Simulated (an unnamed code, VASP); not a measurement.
**One calculation of TiRe, two programs**

```
Ti Re
1.0
     3.11800    0.00000    0.00000
     0.00000    3.11800    0.00000
     0.00000    0.00000    3.11800
Ti Re
1 1
Direct
  0.50000 0.50000 0.50000
  0.00000 0.00000 0.00000
```

Alike in both runs: task single point; functional PBEsol; k mesh 7 × 7 × 7; no spin polarisation.

|  | VASP | unnamed code |
| --- | --- | --- |
| version | VASP 6.6.1 | unnamed code |
| potentials or method | VASP PAW PBE potentials, release 64 (Ti_sv, Re) | plane waves, PAW |
| plane-wave cutoff (eV) | 600 | 420 |
| occupations | methfessel-paxton of order 1, width 0.1 eV | cold, width 0.1 eV |
| valence electrons in the cell | 19 | 27 |

The unnamed code gave:

```
gap on the k mesh at the Fermi level (eV) : none
pressure (GPa)                            : -7.6
```

Q: What did VASP give for the same quantities?

A: gap on the k mesh at the Fermi level (eV): none; pressure (GPa): -7.7.

VASP's potentials were made for PBE, not for PBEsol. A gap of «none» marks a metal or a gap that the smearing closes. VASP's potentials hold 19 valence electrons a cell and the unnamed code's 27, so a difference there can come from the potentials and not from the codes.

Neither program's run includes spin-orbit coupling.
